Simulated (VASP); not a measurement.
# LaMg (Pm-3m) in VASP: further runs

The runs below take LaMg through single point, with PBEsol.

All numbers are computed with VASP 6.6.1; they aren't measurements. Logs are shortened: lines on timing, memory, paths and dates and some standing lists are left out, and cuts for length are marked.

### 1 The cell of the first run

It takes space group Pm-3m (No. 221, cubic). Conventional cell: a = 3.828 Å, b = 3.828 Å, c = 3.828 Å, α = 90.00°, β = 90.00°, γ = 90.00°. Within 4.4 Å of La (site symmetry m-3m) lie 8 Mg at 3.32 Å and 6 La at 3.83 Å. Mg (site symmetry m-3m) has 8 La at 3.32 Å and 6 Mg at 3.83 Å within 4.4 Å.

### 2 Single point, PBEsol

Contents of INCAR:

```
SYSTEM = LaMg
PREC = Accurate
ENCUT = 520
EDIFF = 1E-6
ISMEAR = 1
SIGMA = 0.15
LREAL = .FALSE.
LASPH = .TRUE.
NELM = 60
ALGO = Normal
ISIF = 2
LWAVE = .FALSE.
LCHARG = .FALSE.
GGA = PS
NBANDS = 14
```

Contents of KPOINTS:

```
Automatic mesh
0
G
  6 6 6
  0 0 0
```

Contents of POSCAR:

```
LaMg
1.0
    3.8281654100      0.0000000000      0.0000000000
    0.0000000000      3.8281654100      0.0000000000
    0.0000000000      0.0000000000      3.8281654100
La Mg
1 1
Direct
    0.5000000000      0.5000000000      0.5000000000
    0.0000000000      0.0000000000      0.0000000000
```

Potentials or basis: VASP PAW PBE potentials, release 64 (La, Mg).

The run is started by

```console
cat potpaw_PBE.64/La/POTCAR potpaw_PBE.64/Mg/POTCAR > POTCAR
mpirun -np 1 vasp_std > vasp.out
```

OUTCAR:

```text
SYSTEM = LaMg
   PREC = Accurate
   ENCUT = 520
   EDIFF = 1E-6
   ISMEAR = 1
   LREAL = .FALSE.
   LASPH = .TRUE.
   NELM = 60
   ISIF = 2
   GGA = PS

 ion  position               nearest neighbor table
   1  0.500  0.500  0.500-   2 3.32   2 3.32   2 3.32   2 3.32   2 3.32   2 3.32   2 3.32   2 3.32

   2  0.000  0.000  0.000-   1 3.32   1 3.32   1 3.32   1 3.32   1 3.32   1 3.32   1 3.32   1 3.32

  LATTYP: Found a simple cubic cell.
 ALAT       =     3.8281654100

  Lattice vectors:

 A1 = (   3.8281654100,   0.0000000000,   0.0000000000)
 A2 = (   0.0000000000,   3.8281654100,   0.0000000000)
 A3 = (   0.0000000000,   0.0000000000,   3.8281654100)

Analysis of symmetry for initial positions (statically):
=====================================================================
 Subroutine PRICEL returns:
 Original cell was already a primitive cell.

 Routine SETGRP: Setting up the symmetry group for a
 simple cubic supercell.

 Subroutine GETGRP returns: Found 48 space group operations
 (whereof 48 operations were pure point group operations)
 out of a pool of 48 trial point group operations.

The static configuration has the point symmetry O_h .

Analysis of symmetry for dynamics (positions and initial velocities):
=====================================================================
 Subroutine PRICEL returns:
 Original cell was already a primitive cell.

 Routine SETGRP: Setting up the symmetry group for a
 simple cubic supercell.

 Subroutine GETGRP returns: Found 48 space group operations
 (whereof 48 operations were pure point group operations)
 out of a pool of 48 trial point group operations.

The dynamic configuration has the point symmetry O_h .

 Subroutine INISYM returns: Found 48 space group operations
 (whereof 48 operations are pure point group operations),
 and found     1 'primitive' translations

----------------------------------------------------------------------------------------

                                     Primitive cell

  volume of cell :      56.1012

  direct lattice vectors                    reciprocal lattice vectors
     3.828165410  0.000000000  0.000000000     0.261221732  0.000000000  0.000000000
     0.000000000  3.828165410  0.000000000     0.000000000  0.261221732  0.000000000
     0.000000000  0.000000000  3.828165410     0.000000000  0.000000000  0.261221732

  length of vectors
     3.828165410  3.828165410  3.828165410     0.261221732  0.261221732  0.261221732

  position of ions in fractional coordinates (direct lattice)
     0.500000000  0.500000000  0.500000000
     0.000000000  0.000000000  0.000000000

  ion indices of the primitive-cell ions
   primitive index   ion index
                 1           1
                 2           2

----------------------------------------------------------------------------------------

 KPOINTS: Automatic mesh

Automatic generation of k-mesh.
 Grid dimensions read from file:
 generate k-points for:    6    6    6

 Generating k-lattice:

  Cartesian coordinates                     Fractional coordinates (reciprocal lattice)
     0.043536955  0.000000000  0.000000000     0.166666667  0.000000000  0.000000000
     0.000000000  0.043536955  0.000000000     0.000000000  0.166666667  0.000000000
     0.000000000  0.000000000  0.043536955     0.000000000  0.000000000  0.166666667

  Length of vectors
     0.043536955  0.043536955  0.043536955

  Shift w.r.t. Gamma in fractional coordinates (k-lattice)
     0.000000000  0.000000000  0.000000000

 Subroutine IBZKPT returns following result:
 ===========================================

 Found     20 irreducible k-points:

 Following reciprocal coordinates:
            Coordinates               Weight
  0.000000  0.000000  0.000000      1.000000
  0.166667  0.000000  0.000000      6.000000
  0.333333  0.000000  0.000000      6.000000
  0.500000  0.000000  0.000000      3.000000
  0.166667  0.166667  0.000000     12.000000
  0.333333  0.166667  0.000000     24.000000
[... 12 lines left out ...]
  0.500000  0.500000  0.333333      6.000000
  0.500000  0.500000  0.500000      1.000000
   k-points           NKPTS =     20   k-points in BZ     NKDIM =     20   number of bands    NBANDS=     14
   number of dos      NEDOS =    301   number of ions     NIONS =      2
   total plane-waves  NPLWV =  21952
   dimension x,y,z NGX =    28 NGY =   28 NGZ =   28
   dimension x,y,z NGXF=    56 NGYF=   56 NGZF=   56
   ions per type =               1   1
   NGX,Y,Z   is equivalent  to a cutoff of  12.16, 12.16, 12.16 a.u.
   NGXF,Y,Z  is equivalent  to a cutoff of  24.32, 24.32, 24.32 a.u.
 SYSTEM =  LaMg
   PREC   = accura    normal or accurate (medium, high low for compatibility)
   ISTART =      0    job   : 0-new  1-cont  2-samecut
   ICHARG =      2    charge: 1-file 2-atom 10-const
   ISPIN  =      1    spin polarized calculation?
   LNONCOLLINEAR =      F non collinear calculations
   LSORBIT =      F    spin-orbit coupling
   LASPH  =      T    aspherical Exc in radial PAW
   ENCUT  =  520.0 eV  38.22 Ry    6.18 a.u.   7.12  7.12  7.12*2*pi/ulx,y,z
   NELM   =     60;   NELMIN=  2; NELMDL= -5     # of ELM steps
   EDIFF  = 0.1E-05   stopping-criterion for ELM
   LREAL  =      F    real-space projection
   EDIFFG = 0.1E-04   stopping-criterion for IOM
   NSW    =      0    number of steps for IOM
   IBRION =     -1    ionic relax: 0-MD 1-quasi-New 2-CG
   NFREE  =      0    steps in history (QN), initial steepest desc. (CG)
   ISIF   =      2    stress and relaxation
   ISYM   =      2    0-nonsym 1-usesym 2-fastsym
   POTIM  = 0.5000    time-step for ionic-motion
   TEBEG  =    0.0;   TEEND  =   0.0 temperature during run
   PSTRESS=    0.0 pullay stress
   NELECT =      13.0000    total number of electrons
   NUPDOWN=      -1.0000    fix difference up-down
   EMIN   =  10.00;   EMAX   =-10.00  energy-range for DOS
   EFERMI =   0.00;   METHOD = LEGACY
   ISMEAR =     1;   SIGMA  =   0.15  broadening in eV -4-tet -1-fermi 0-gaus
   EFERMI_NEDOS =   21; number of points for ismear=-14 and -15
   IALGO  =     38    algorithm
   IMIX   =      4    mixing-type and parameters
     AMIX     =   0.40;   BMIX     =  1.00
     AMIX_MAG =   1.60;   BMIX_MAG =  1.00
  volume/ion in A,a.u.               =      28.05       189.29
  Fermi-wavevector in a.u.,A,eV,Ry     =   1.005538  1.900192 13.756948  1.011107
  Thomas-Fermi vector in A             =   2.138224
   LORBIT       =      0    0 simple, 1 ext, 2 COOP (PROOUT), +10 PAW based schemes
   GGA     = PS    functional components
   LHFCALC =     F    Hartree Fock is set to
   AEXX    =    0.0000 exact exchange contribution
   IVDW    =     0    specifies the selected vdW correction
   LEPSILON=     F    determine dielectric tensor
   LRPA    =     F    only Hartree local field effects (RPA)
 non-spin polarized calculation
 Methfessel and Paxton  Order N= 1 SIGMA  =   0.15
  energy-cutoff  :      520.00
  volume of cell :       56.10
 maximum number of plane-waves:      1532
   NGX = 15   NGY = 15   NGZ = 15

 number of electron      13.0000004 magnetization

 Free energy of the ion-electron system (eV)
  ---------------------------------------------------
  ext. energy  EPLUGINS =         0.00000000
  ---------------------------------------------------
  free energy    TOTEN  =        -7.20034393 eV

  energy without entropy =       -7.19339955  energy(sigma->0) =       -7.19802914

 E-fermi :   6.0964     XC(G=0):  -9.5096

 val. band max:        6.0244849805   @ k =   0.5000   0.5000   0.0000
 cond. band min:       6.1128366004   @ k =   0.3333   0.3333   0.1667
 fundamental gap:      0.0883516199
 Fermi energy:         6.0964357060

 k-point     1 :       0.0000    0.0000    0.0000
  band No.  band energies     occupation
      1     -26.5004      2.00000
      2      -9.9134      2.00000
      3      -9.9134      2.00000
      4      -9.9134      2.00000
      5       1.2255      2.00000
      6       5.4309      2.00000
      7       5.4309      2.00000
      8       8.1087     -0.00000
      9       8.1087     -0.00000
     10       8.1087     -0.00000
     11       8.1962     -0.00000
     12       8.1962     -0.00000
     13       8.1962     -0.00000
     14       8.4259     -0.00000

 k-point     2 :       0.1667    0.0000    0.0000
  band No.  band energies     occupation
      1     -26.4869      2.00000
      2     -10.1014      2.00000
      3      -9.8966      2.00000
      4      -9.8966      2.00000
      5       1.6430      2.00000
      6       5.5964      2.00003
      7       5.6639      2.00035
      8       7.9356     -0.00000
      9       8.0576     -0.00000
     10       8.0576     -0.00000
     11       8.1258     -0.00000
     12       8.1962     -0.00000
     13       8.1962     -0.00000
     14       8.3966     -0.00000

 k-point     3 :       0.3333    0.0000    0.0000
  band No.  band energies     occupation
      1     -26.4596      2.00000
      2     -10.4519      2.00000
      3      -9.8627      2.00000
      4      -9.8627      2.00000
      5       2.6812      2.00000
      6       5.3899      2.00000
      7       6.0109      1.81219
      8       7.7717     -0.00000
      9       7.7717     -0.00000
     10       7.9094     -0.00000
     11       7.9167     -0.00000
     12       8.2072     -0.00000
     13       8.2072     -0.00000
     14       8.3444     -0.00000
[... 256 lines left out ...]
 k-point    19 :       0.5000    0.5000    0.3333
  band No.  band energies     occupation
      1     -26.3555      2.00000
      2     -10.4226      2.00000
      3     -10.4226      2.00000
      4     -10.2511      2.00000
      5       3.9363      2.00000
      6       4.8190      2.00000
      7       4.8190      2.00000
      8       7.2344     -0.00000
      9       8.0512     -0.00000
     10       8.2000     -0.00000
     11       8.2000     -0.00000
     12       8.4636     -0.00000
     13       8.4636     -0.00000
     14       8.4830     -0.00000

 k-point    20 :       0.5000    0.5000    0.5000
  band No.  band energies     occupation
      1     -26.3426      2.00000
      2     -10.3974      2.00000
      3     -10.3974      2.00000
      4     -10.3974      2.00000
      5       4.4270      2.00000
      6       4.4270      2.00000
      7       4.4270      2.00000
      8       6.6164     -0.00001
      9       8.2131     -0.00000
     10       8.2131     -0.00000
     11       8.2131     -0.00000
     12       8.4714     -0.00000
     13       8.4714     -0.00000
     14       8.4714     -0.00000

------------------------ aborting loop because EDIFF is reached ----------------------------------------

  FORCE on cell =-STRESS in cart. coord.  units (eV):
  Direction    XX          YY          ZZ          XY          YZ          ZX
  --------------------------------------------------------------------------------------
  -------------------------------------------------------------------------------------
  Total        1.0017269      1.0017269      1.0017269      0.0000000     -0.0000000      0.0000000
  in kB       28.6080235     28.6080235     28.6080235      0.0000000     -0.0000000      0.0000000
  external PRESSURE =      28.6080235 kB  Pullay stress =       0.0000000 kB

 VOLUME and BASIS-vectors are now :
 -----------------------------------------------------------------------------
  energy-cutoff  :      520.00
  volume of cell :       56.10
      direct lattice vectors                 reciprocal lattice vectors
     3.828165410  0.000000000  0.000000000     0.261221732  0.000000000  0.000000000
     0.000000000  3.828165410  0.000000000     0.000000000  0.261221732  0.000000000
     0.000000000  0.000000000  3.828165410     0.000000000  0.000000000  0.261221732

 POSITION                                       TOTAL-FORCE (eV/Angst)
 -----------------------------------------------------------------------------------
      1.91408      1.91408      1.91408         0.000000      0.000000      0.000000
      0.00000      0.00000      0.00000         0.000000      0.000000      0.000000
 -----------------------------------------------------------------------------------
    total drift:                               -0.000000      0.000000      0.000000

  FREE ENERGIE OF THE ION-ELECTRON SYSTEM (eV)
  ---------------------------------------------------
  free  energy   TOTEN  =        -7.2003439313 eV

  energy  without entropy=       -7.1933995530  energy(sigma->0) =       -7.19802914
```

Wall time 12 s (1 thread of Intel Xeon Platinum 8488C (Sapphire Rapids), shared host); peak memory 0.17 GiB.

What came out:

```
Free energy : -7.2003 eV
Pressure    : 2.9 GPa
```

Levels at points of the mesh, in eV from the Fermi level:
```
           k point  band 5  band 6  band 7  band 8  band 9  band 10
(0.00, 0.00, 0.00)   -4.87   -0.67   -0.67    2.01    2.01     2.01
(0.50, 0.00, 0.00)   -2.29   -1.76    0.20    1.44    1.44     1.62
(0.50, 0.50, 0.00)   -3.00   -0.07    0.82    0.82    1.99     2.06
(0.50, 0.50, 0.50)   -1.67   -1.67   -1.67    0.52    2.12     2.12
```

Caveat: the PAW data sets were made with another functional, which shifts forces and pressure a little; spin-orbit coupling is left out, which moves the levels of the heavy elements.

[end of part 1 of 3]
